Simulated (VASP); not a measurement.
# Na2Te: the relaxed cell at several levels, part 2 of 3

Aim: relax Na2Te at several levels and hold each cell against experiment. LASPH is on for some levels and off for others; the table marks which. The start is a cell from a database of measured crystal structures.

VASP 6.6.1, plane waves and PAW; the level of theory is named at each step.

So far. Step 2 (Relaxation with PBEsol): It ends with forces that vanish by symmetry and a pressure of 0.02 GPa. The volume lies -2.0 % from that of the database's start, which holds the thermal and zero-point expansion of its experiment. The conventional cell has a = 7.251 Å.

## Step 3: Relaxation with LDA

This step: LDA; plane waves and PAW (Na_pv, Te) (VASP 6.6.1).

LDA, the lowest rung, knows the local density alone.

Input file INCAR:

```
SYSTEM = Na2Te
PREC = Accurate
ENCUT = 520
EDIFF = 1E-06
NELM = 100
ISMEAR = -1
SIGMA = 0.05
LREAL = .FALSE.
ALGO = Normal
GGA = CA
NBANDS = 16
LORBIT = 11
LWAVE = .FALSE.
LCHARG = .FALSE.
KPAR = 2
IBRION = 2
NSW = 60
ISIF = 3
EDIFFG = -0.01
```

Input file POSCAR:

```
Na2Te
1.0
    0.0000000000      3.6500000000      3.6500000000
    3.6500000000      0.0000000000      3.6500000000
    3.6500000000      3.6500000000      0.0000000000
Na Te
2 1
Direct
    0.2500000000      0.2500000000      0.2500000000
    0.7500000000      0.7500000000      0.7500000000
    0.0000000000      0.0000000000      0.0000000000
```

Input file KPOINTS:

```
Automatic mesh
0
Gamma
6 6 6
0 0 0
```

The projector-augmented-wave data sets are Na_pv and Te (PBE family, release 64).

Started as:

```console
mpirun -np 2 vasp_std
```

Output:

```text
[banner, memory and clock lines left out]
running    2 mpi-ranks, on    1 nodes
 distrk:  each k-point on    1 cores,    2 groups
 distr:  one band on    1 cores,    1 groups

 POSCAR found type information on POSCAR NaTe
 POSCAR found :  2 types and       3 ions
 [... a notice as in an earlier step ...]

 LDA part: xc-table for (Slater(with rela. corr.)+CA(PZ))
 , standard interpolation
 POSCAR, INCAR and KPOINTS ok, starting setup
 FFT: planning ... GRIDC
 FFT: planning ... GRID_SOFT
 FFT: planning ... GRID
 WAVECAR not read
 entering main loop
       N       E                     dE             d eps       ncg     rms          rms(c)
DAV:   1     0.137884087707E+03    0.13788E+03   -0.99771E+03   512   0.116E+03
DAV:   2    -0.214786188945E+01   -0.14003E+03   -0.13799E+03   568   0.313E+02
DAV:   3    -0.977293571007E+01   -0.76251E+01   -0.76105E+01   664   0.797E+01
DAV:   4    -0.988917076254E+01   -0.11624E+00   -0.11622E+00   608   0.106E+01
DAV:   5    -0.989345200247E+01   -0.42812E-02   -0.42812E-02   752   0.185E+00    0.231E+00
DAV:   6    -0.955505762382E+01    0.33839E+00   -0.51018E-01   608   0.475E+00    0.134E+00
DAV:   7    -0.949848787215E+01    0.56570E-01   -0.22948E-01   640   0.239E+00    0.804E-01
DAV:   8    -0.949886250382E+01   -0.37463E-03   -0.13074E-02   544   0.112E+00    0.195E-01
DAV:   9    -0.949834745289E+01    0.51505E-03   -0.13865E-03   600   0.349E-01    0.774E-02
DAV:  10    -0.949846114796E+01   -0.11370E-03   -0.25622E-04   560   0.126E-01    0.363E-02
DAV:  11    -0.949846221523E+01   -0.10673E-05   -0.81396E-06   632   0.336E-02    0.192E-02
DAV:  12    -0.949846284082E+01   -0.62559E-06   -0.26557E-06   544   0.203E-02
   1 F= -.94984628E+01 E0= -.94984628E+01  d E =-.949846E+01
 curvature:   0.00 expect dE= 0.000E+00 dE for cont linesearch  0.000E+00
 trial: gam= 0.00000 g(F)=  0.235E-47 g(S)=  0.360E-01 ort = 0.000E+00 (trialstep = 0.100E+01)
 search vector abs. value=  0.360E-01
 bond charge predicted
       N       E                     dE             d eps       ncg     rms          rms(c)
DAV:   1    -0.971255962526E+01   -0.21410E+00   -0.45361E+00   632   0.322E+01    0.274E+00
DAV:   2    -0.956941381386E+01    0.14315E+00   -0.18081E-01   616   0.577E+00    0.137E+00
DAV:   3    -0.952760303222E+01    0.41811E-01   -0.85255E-02   640   0.352E+00    0.353E-01
DAV:   4    -0.952594748534E+01    0.16555E-02   -0.19277E-03   536   0.531E-01    0.294E-01
DAV:   5    -0.952472277285E+01    0.12247E-02   -0.48288E-04   584   0.260E-01    0.350E-02
DAV:   6    -0.952467656600E+01    0.46207E-04   -0.70283E-05   648   0.105E-01    0.233E-02
DAV:   7    -0.952467601507E+01    0.55094E-06   -0.27952E-06   544   0.204E-02
   2 F= -.95246760E+01 E0= -.95246760E+01  d E =-.262132E-01
[...]
3 F= -.95289772E+01 E0= -.95289772E+01  d E =-.305144E-01
 curvature:  -0.90 expect dE=-0.175E-02 dE for cont linesearch -0.175E-02
 ZBRENT: interpolating
 opt :   1.7328  next Energy=    -9.530478 (dE=-0.320E-01)
 bond charge predicted
       N       E                     dE             d eps       ncg     rms          rms(c)
DAV:   1    -0.955539210673E+01   -0.26414E-01   -0.62887E-01   632   0.127E+01    0.991E-01
DAV:   2    -0.953662273094E+01    0.18769E-01   -0.23017E-02   616   0.212E+00    0.496E-01
DAV:   3    -0.953098649572E+01    0.56362E-02   -0.11195E-02   632   0.133E+00    0.118E-01
DAV:   4    -0.953075167072E+01    0.23483E-03   -0.25380E-04   520   0.195E-01    0.962E-02
DAV:   5    -0.953060595854E+01    0.14571E-03   -0.61020E-05   584   0.930E-02    0.101E-02
DAV:   6    -0.953060199433E+01    0.39642E-05   -0.64242E-06   656   0.325E-02    0.663E-03
DAV:   7    -0.953060189612E+01    0.98212E-07   -0.23072E-07   272   0.572E-03
   4 F= -.95306019E+01 E0= -.95306019E+01  d E =-.321391E-01
 curvature:  -0.78 expect dE=-0.309E-05 dE for cont linesearch -0.309E-05
 trial: gam= 0.00000 g(F)=  0.650E-50 g(S)=  0.399E-05 ort =-0.379E-03 (trialstep = 0.115E+01)
 search vector abs. value=  0.399E-05
 reached required accuracy - stopping structural energy minimisation
```

Run time: 33 s. Hardware: 2 MPI ranks of AMD EPYC 7R43, shared host; peak memory 0.38 GiB; 64 s of CPU time.

OUTCAR, selected parts (step 3):

```text
The static configuration has the point symmetry O_h .

 Found     16 irreducible k-points:

   NELECT =      20.0000    total number of electrons

 E-fermi :   1.9854

 k-point     1 :       0.0000    0.0000    0.0000
  band No.  band energies     occupation
    ...
      6     -21.9196      2.00000
      7      -8.4869      2.00000
      8       0.8556      2.00000
      9       0.8556      2.00000
     10       0.8556      2.00000
     11       2.9137      0.00000
     12       6.6089      0.00000
     13       6.6089      0.00000
     14       6.6089      0.00000
     15       8.4863      0.00000
    ...

 k-point     2 :       0.1667    0.0000    0.0000
  band No.  band energies     occupation
    ...
      6     -21.9214      2.00000
      7      -8.4206      2.00000
      8       0.1102      2.00000
      9       0.7982      2.00000
     10       0.7982      2.00000
     11       3.7041      0.00000
     12       6.4408      0.00000
     13       6.7744      0.00000
     14       6.7744      0.00000
     15       7.9473      0.00000
    ...

  Total        0.0090890      0.0090890      0.0090890     -0.0000000     -0.0000000      0.0000000
  in kB        0.1610821      0.1610821      0.1610821     -0.0000000     -0.0000000      0.0000000
  external PRESSURE =       0.1610821 kB  Pullay stress =       0.0000000 kB

  energy-cutoff  :      520.00
  volume of cell :       90.40
      direct lattice vectors                 reciprocal lattice vectors
    -0.000000000  3.562184683  3.562184683    -0.140363301  0.140363301  0.140363301
     3.562184683 -0.000000000  3.562184683     0.140363301 -0.140363301  0.140363301
     3.562184683  3.562184683 -0.000000000     0.140363301  0.140363301 -0.140363301

 POSITION                                       TOTAL-FORCE (eV/Angst)
 -----------------------------------------------------------------------------------
      1.78109      1.78109      1.78109        -0.000000     -0.000000     -0.000000
      5.34328      5.34328      5.34328         0.000000     -0.000000      0.000000
      0.00000      0.00000      0.00000         0.000000      0.000000      0.000000
 -----------------------------------------------------------------------------------
    total drift:                                0.000000     -0.000000      0.000000

  FREE ENERGIE OF THE ION-ELECTRON SYSTEM (eV)
  ---------------------------------------------------
  free  energy   TOTEN  =        -9.5306018961 eV

  energy  without entropy=       -9.5306018960  energy(sigma->0) =       -9.53060190

 total charge
# of ion       s       p       d       tot
------------------------------------------
    1        0.070   5.988   0.000   6.058
    2        0.070   5.988   0.000   6.058
    3        1.344   2.134   0.002   3.480
--------------------------------------------------
tot          1.485  14.109   0.002  15.596

[... 8 parts as in an earlier step ...]

[... 5 further parts left out ...]
```

The PAW data sets were made with PBE, though LDA sets exist; this is a small mismatch.

Relaxation path:

```csv
step,energy less that of the first step (eV),largest force (eV/Å),pressure (GPa),volume (Å³)
1,0.0000,0.0000,-1.42,97.25
2,-0.0262,0.0000,-0.70,93.26
3,-0.0305,0.0000,0.36,89.02
4,-0.0321,0.0000,0.02,90.40
```

```csv
"conventional cell, symmetrised",before,after,change
a (Å),7.300,7.124,-2.4 %
b (Å),7.300,7.124,-2.4 %
c (Å),7.300,7.124,-2.4 %
volume (Å³/atom),32.42,30.13,-7.0 %
```

Final coordinates:

```
Na Te
1.0
     0.00000    3.56218    3.56218
     3.56218    0.00000    3.56218
     3.56218    3.56218    0.00000
Na Te
2 1
Cartesian
  1.7811 1.7811 1.7811
  5.3433 5.3433 5.3433
  0.0000 0.0000 0.0000
```

Numbers from this step:

* free energy (TOTEN): -9.531 eV
* Fermi energy: 1.985 eV
* pressure: 0.01611 GPa
* SCF cycles over all ionic steps: 34
* gap on the k-mesh: 2.058 eV
* least direct gap on the k-mesh: 2.058 eV

It ends at 30.13 Å³/atom, -7.0 % from the start, with 0.02 GPa left. The conventional cell has a = 7.124 Å.

## Step 4: Relaxation with PBE

This step: PBE; plane waves and PAW (Na_pv, Te) (VASP 6.6.1).

PBE, the usual starting point, adds the gradient of the density.

Changes to INCAR since step 3:

```diff
@@ -9,3 +9,3 @@
 ALGO = Normal
-GGA = CA
+GGA = PE
 NBANDS = 16
```

POSCAR is that of step 3.

KPOINTS is that of step 3.

Started as:

```console
mpirun -np 2 vasp_std
```

Output:

```text
[banner, memory and clock lines left out]
running    2 mpi-ranks, on    1 nodes
[...]
LDA part: xc-table for (Slater+PW92), standard interpolation
 POSCAR, INCAR and KPOINTS ok, starting setup
[...]
entering main loop
       N       E                     dE             d eps       ncg     rms          rms(c)
DAV:   1     0.138378034655E+03    0.13838E+03   -0.10024E+04   512   0.116E+03
DAV:   2    -0.126049393935E+01   -0.13964E+03   -0.13768E+03   568   0.313E+02
DAV:   3    -0.878792936183E+01   -0.75274E+01   -0.75135E+01   656   0.795E+01
DAV:   4    -0.890527036560E+01   -0.11734E+00   -0.11732E+00   616   0.106E+01
[...]
DAV:  11    -0.857675476347E+01   -0.28807E-04   -0.13493E-04   576   0.889E-02    0.996E-03
DAV:  12    -0.857676329725E+01   -0.85338E-05   -0.21415E-05   560   0.215E-02    0.453E-03
DAV:  13    -0.857676359432E+01   -0.29707E-06   -0.10523E-06   624   0.543E-03
   1 F= -.85767636E+01 E0= -.85767636E+01  d E =-.857676E+01
[...]
DAV:   5    -0.857779771319E+01    0.45385E-04   -0.19478E-05   568   0.497E-02    0.443E-03
DAV:   6    -0.857779644291E+01    0.12703E-05   -0.22382E-06   632   0.181E-02    0.466E-03
DAV:   7    -0.857779621863E+01    0.22428E-06   -0.29402E-07   424   0.375E-03
   2 F= -.85777962E+01 E0= -.85777962E+01  d E =-.103262E-02
 trial-energy change:   -0.001033  1 .order   -0.001034   -0.001446   -0.000623
 step:   1.7565(harm=  1.7565)  dis= 0.00000  next Energy=    -8.578033 (dE=-0.127E-02)
[...]
N       E                     dE             d eps       ncg     rms          rms(c)
DAV:   1    -0.858205402323E+01   -0.42576E-02   -0.10433E-01   648   0.499E+00    0.403E-01
DAV:   2    -0.857899469542E+01    0.30593E-02   -0.36971E-03   624   0.801E-01    0.204E-01
DAV:   3    -0.857808217390E+01    0.91252E-03   -0.19189E-03   656   0.524E-01    0.513E-02
DAV:   4    -0.857804610234E+01    0.36072E-04   -0.38560E-05   536   0.718E-02    0.429E-02
DAV:   5    -0.857801970894E+01    0.26393E-04   -0.11151E-05   560   0.377E-02    0.338E-03
DAV:   6    -0.857801890886E+01    0.80008E-06   -0.12562E-06   520   0.138E-02
   3 F= -.85780189E+01 E0= -.85780189E+01  d E =-.125531E-02
[...]
reached required accuracy - stopping structural energy minimisation
```

Elapsed: 29 s, on 2 MPI ranks; peak memory 0.45 GiB; 57 s of CPU time.

OUTCAR, selected parts (step 4):

```text
  Total       -0.0066745     -0.0066745     -0.0066745     -0.0000000      0.0000000     -0.0000000
  in kB       -0.1083588     -0.1083588     -0.1083588     -0.0000000      0.0000000     -0.0000000
  external PRESSURE =      -0.1083588 kB  Pullay stress =       0.0000000 kB

 POSITION                                       TOTAL-FORCE (eV/Angst)
 -----------------------------------------------------------------------------------
      1.83392      1.83392      1.83392         0.000000      0.000000      0.000000
      5.50177      5.50177      5.50177        -0.000000     -0.000000     -0.000000
      0.00000      0.00000      0.00000        -0.000000     -0.000000      0.000000
 -----------------------------------------------------------------------------------
    total drift:                                0.000000     -0.000000      0.000000

  FREE ENERGIE OF THE ION-ELECTRON SYSTEM (eV)
  ---------------------------------------------------
  free  energy   TOTEN  =        -8.5780189089 eV

  energy  without entropy=       -8.5780189087  energy(sigma->0) =       -8.57801891

[... 2 parts as in an earlier step ...]

[... 2 further parts left out ...]
[key lines of the parts left out:]
E-fermi :   1.7083
```

Step by step:

```csv
step,energy less that of the first step (eV),largest force (eV/Å),pressure (GPa),volume (Å³)
1,0.0000,0.0000,0.29,97.25
2,-0.0010,0.0000,0.12,98.07
3,-0.0013,0.0000,-0.01,98.69
```

```csv
"conventional cell, symmetrised",before,after,change
a (Å),7.300,7.336,+0.5 %
b (Å),7.300,7.336,+0.5 %
c (Å),7.300,7.336,+0.5 %
volume (Å³/atom),32.42,32.90,+1.5 %
```

The relaxed structure:

```
Na Te
1.0
     0.00000    3.66785    3.66785
     3.66785    0.00000    3.66785
     3.66785    3.66785    0.00000
Na Te
2 1
Direct
  0.25000 0.25000 0.25000
  0.75000 0.75000 0.75000
  0.00000 0.00000 0.00000
```

It ends at 32.90 Å³/atom, +1.5 % from the start, with -0.01 GPa left. The conventional cell has a = 7.336 Å.

## Step 5: Relaxation with r2SCAN

This step: r2SCAN; plane waves and PAW (Na_pv, Te) (VASP 6.6.1).

r2SCAN adds the kinetic-energy density, costs more than a GGA and is run with LASPH.

Changes to INCAR since step 4:

```diff
@@ -9,3 +9,4 @@
 ALGO = Normal
-GGA = PE
+METAGGA = R2SCAN
+LASPH = .TRUE.
 NBANDS = 16
```

POSCAR is that of step 4.

KPOINTS is that of step 4.

Started as:

```console
mpirun -np 2 vasp_std
```

Output:

```text
[banner, memory and clock lines left out]
running    2 mpi-ranks, on    1 nodes
[...]
[... a notice as in an earlier step ...]

 LDA part: xc-table for (None), standard interpolation
 POSCAR, INCAR and KPOINTS ok, starting setup
[...]
entering main loop
       N       E                     dE             d eps       ncg     rms          rms(c)
DAV:   1     0.115924334932E+03    0.11592E+03   -0.10387E+04   512   0.120E+03
DAV:   2    -0.297958459988E+02   -0.14572E+03   -0.14352E+03   576   0.327E+02
DAV:   3    -0.376743648603E+02   -0.78785E+01   -0.78637E+01   672   0.827E+01
DAV:   4    -0.377968887141E+02   -0.12252E+00   -0.12251E+00   608   0.111E+01
[...]
DAV:  14    -0.359246070608E+02    0.73556E-05   -0.73444E-08   352   0.216E-03    0.323E-03
DAV:  15    -0.359246056523E+02    0.14085E-05   -0.10565E-08   304   0.942E-04    0.147E-03
DAV:  16    -0.359246049459E+02    0.70636E-06   -0.38170E-09   288   0.519E-04
   1 F= -.35924605E+02 E0= -.35924605E+02  d E =-.359246E+02
[...]
DAV:   3    -0.359253833343E+02    0.90624E-03   -0.18565E-03   656   0.558E-01    0.730E-02
DAV:   4    -0.359253787703E+02    0.45641E-05   -0.34578E-05   536   0.644E-02    0.766E-02
[...]
DAV:  10    -0.359253906292E+02    0.51096E-05   -0.63289E-08   280   0.334E-03    0.227E-03
DAV:  11    -0.359253886402E+02    0.19891E-05   -0.40537E-08   280   0.977E-04    0.130E-03
DAV:  12    -0.359253894117E+02   -0.77151E-06   -0.36722E-09   280   0.619E-04
   2 F= -.35925389E+02 E0= -.35925389E+02  d E =-.784466E-03
 trial-energy change:   -0.000784  1 .order   -0.000594   -0.000893   -0.000296
 step:   1.1545(harm=  1.4948)  dis= 0.00000  next Energy=   -35.925413 (dE=-0.808E-03)
[...]
N       E                     dE             d eps       ncg     rms          rms(c)
DAV:   1    -0.359255272335E+02   -0.13859E-03   -0.27622E-03   648   0.836E-01    0.665E-02
DAV:   2    -0.359254612736E+02    0.65960E-04   -0.77550E-05   576   0.126E-01    0.347E-02
DAV:   3    -0.359254512575E+02    0.10016E-04   -0.44227E-05   656   0.864E-02    0.111E-02
DAV:   4    -0.359254521222E+02   -0.86469E-06   -0.73532E-07   376   0.992E-03
   3 F= -.35925452E+02 E0= -.35925452E+02  d E =-.847176E-03
[...]
reached required accuracy - stopping structural energy minimisation
```

It took 2.6 min on 2 MPI ranks; peak memory 0.46 GiB.

[end of part 2 of 3]

[Lines on the potential files, build, host, timing and source positions are cut from VASP's logs without a mark.]

[Logs are printed without paths, hosts, clocks, repeated set-up lines and the standing remarks that a program may print on its own settings, such as how far it seeks lower states.]

[Hosts, paths, dates, database ids (printed as entryN), source tags and the programs' standing remarks are cut or masked in the printed files.]

[A measured line is paired with the nearest computed mode of its activity, which favours agreement.]

[In band tables of VASP the shares of atoms and orbitals are scaled to a sum of 1 inside the atoms' spheres.]
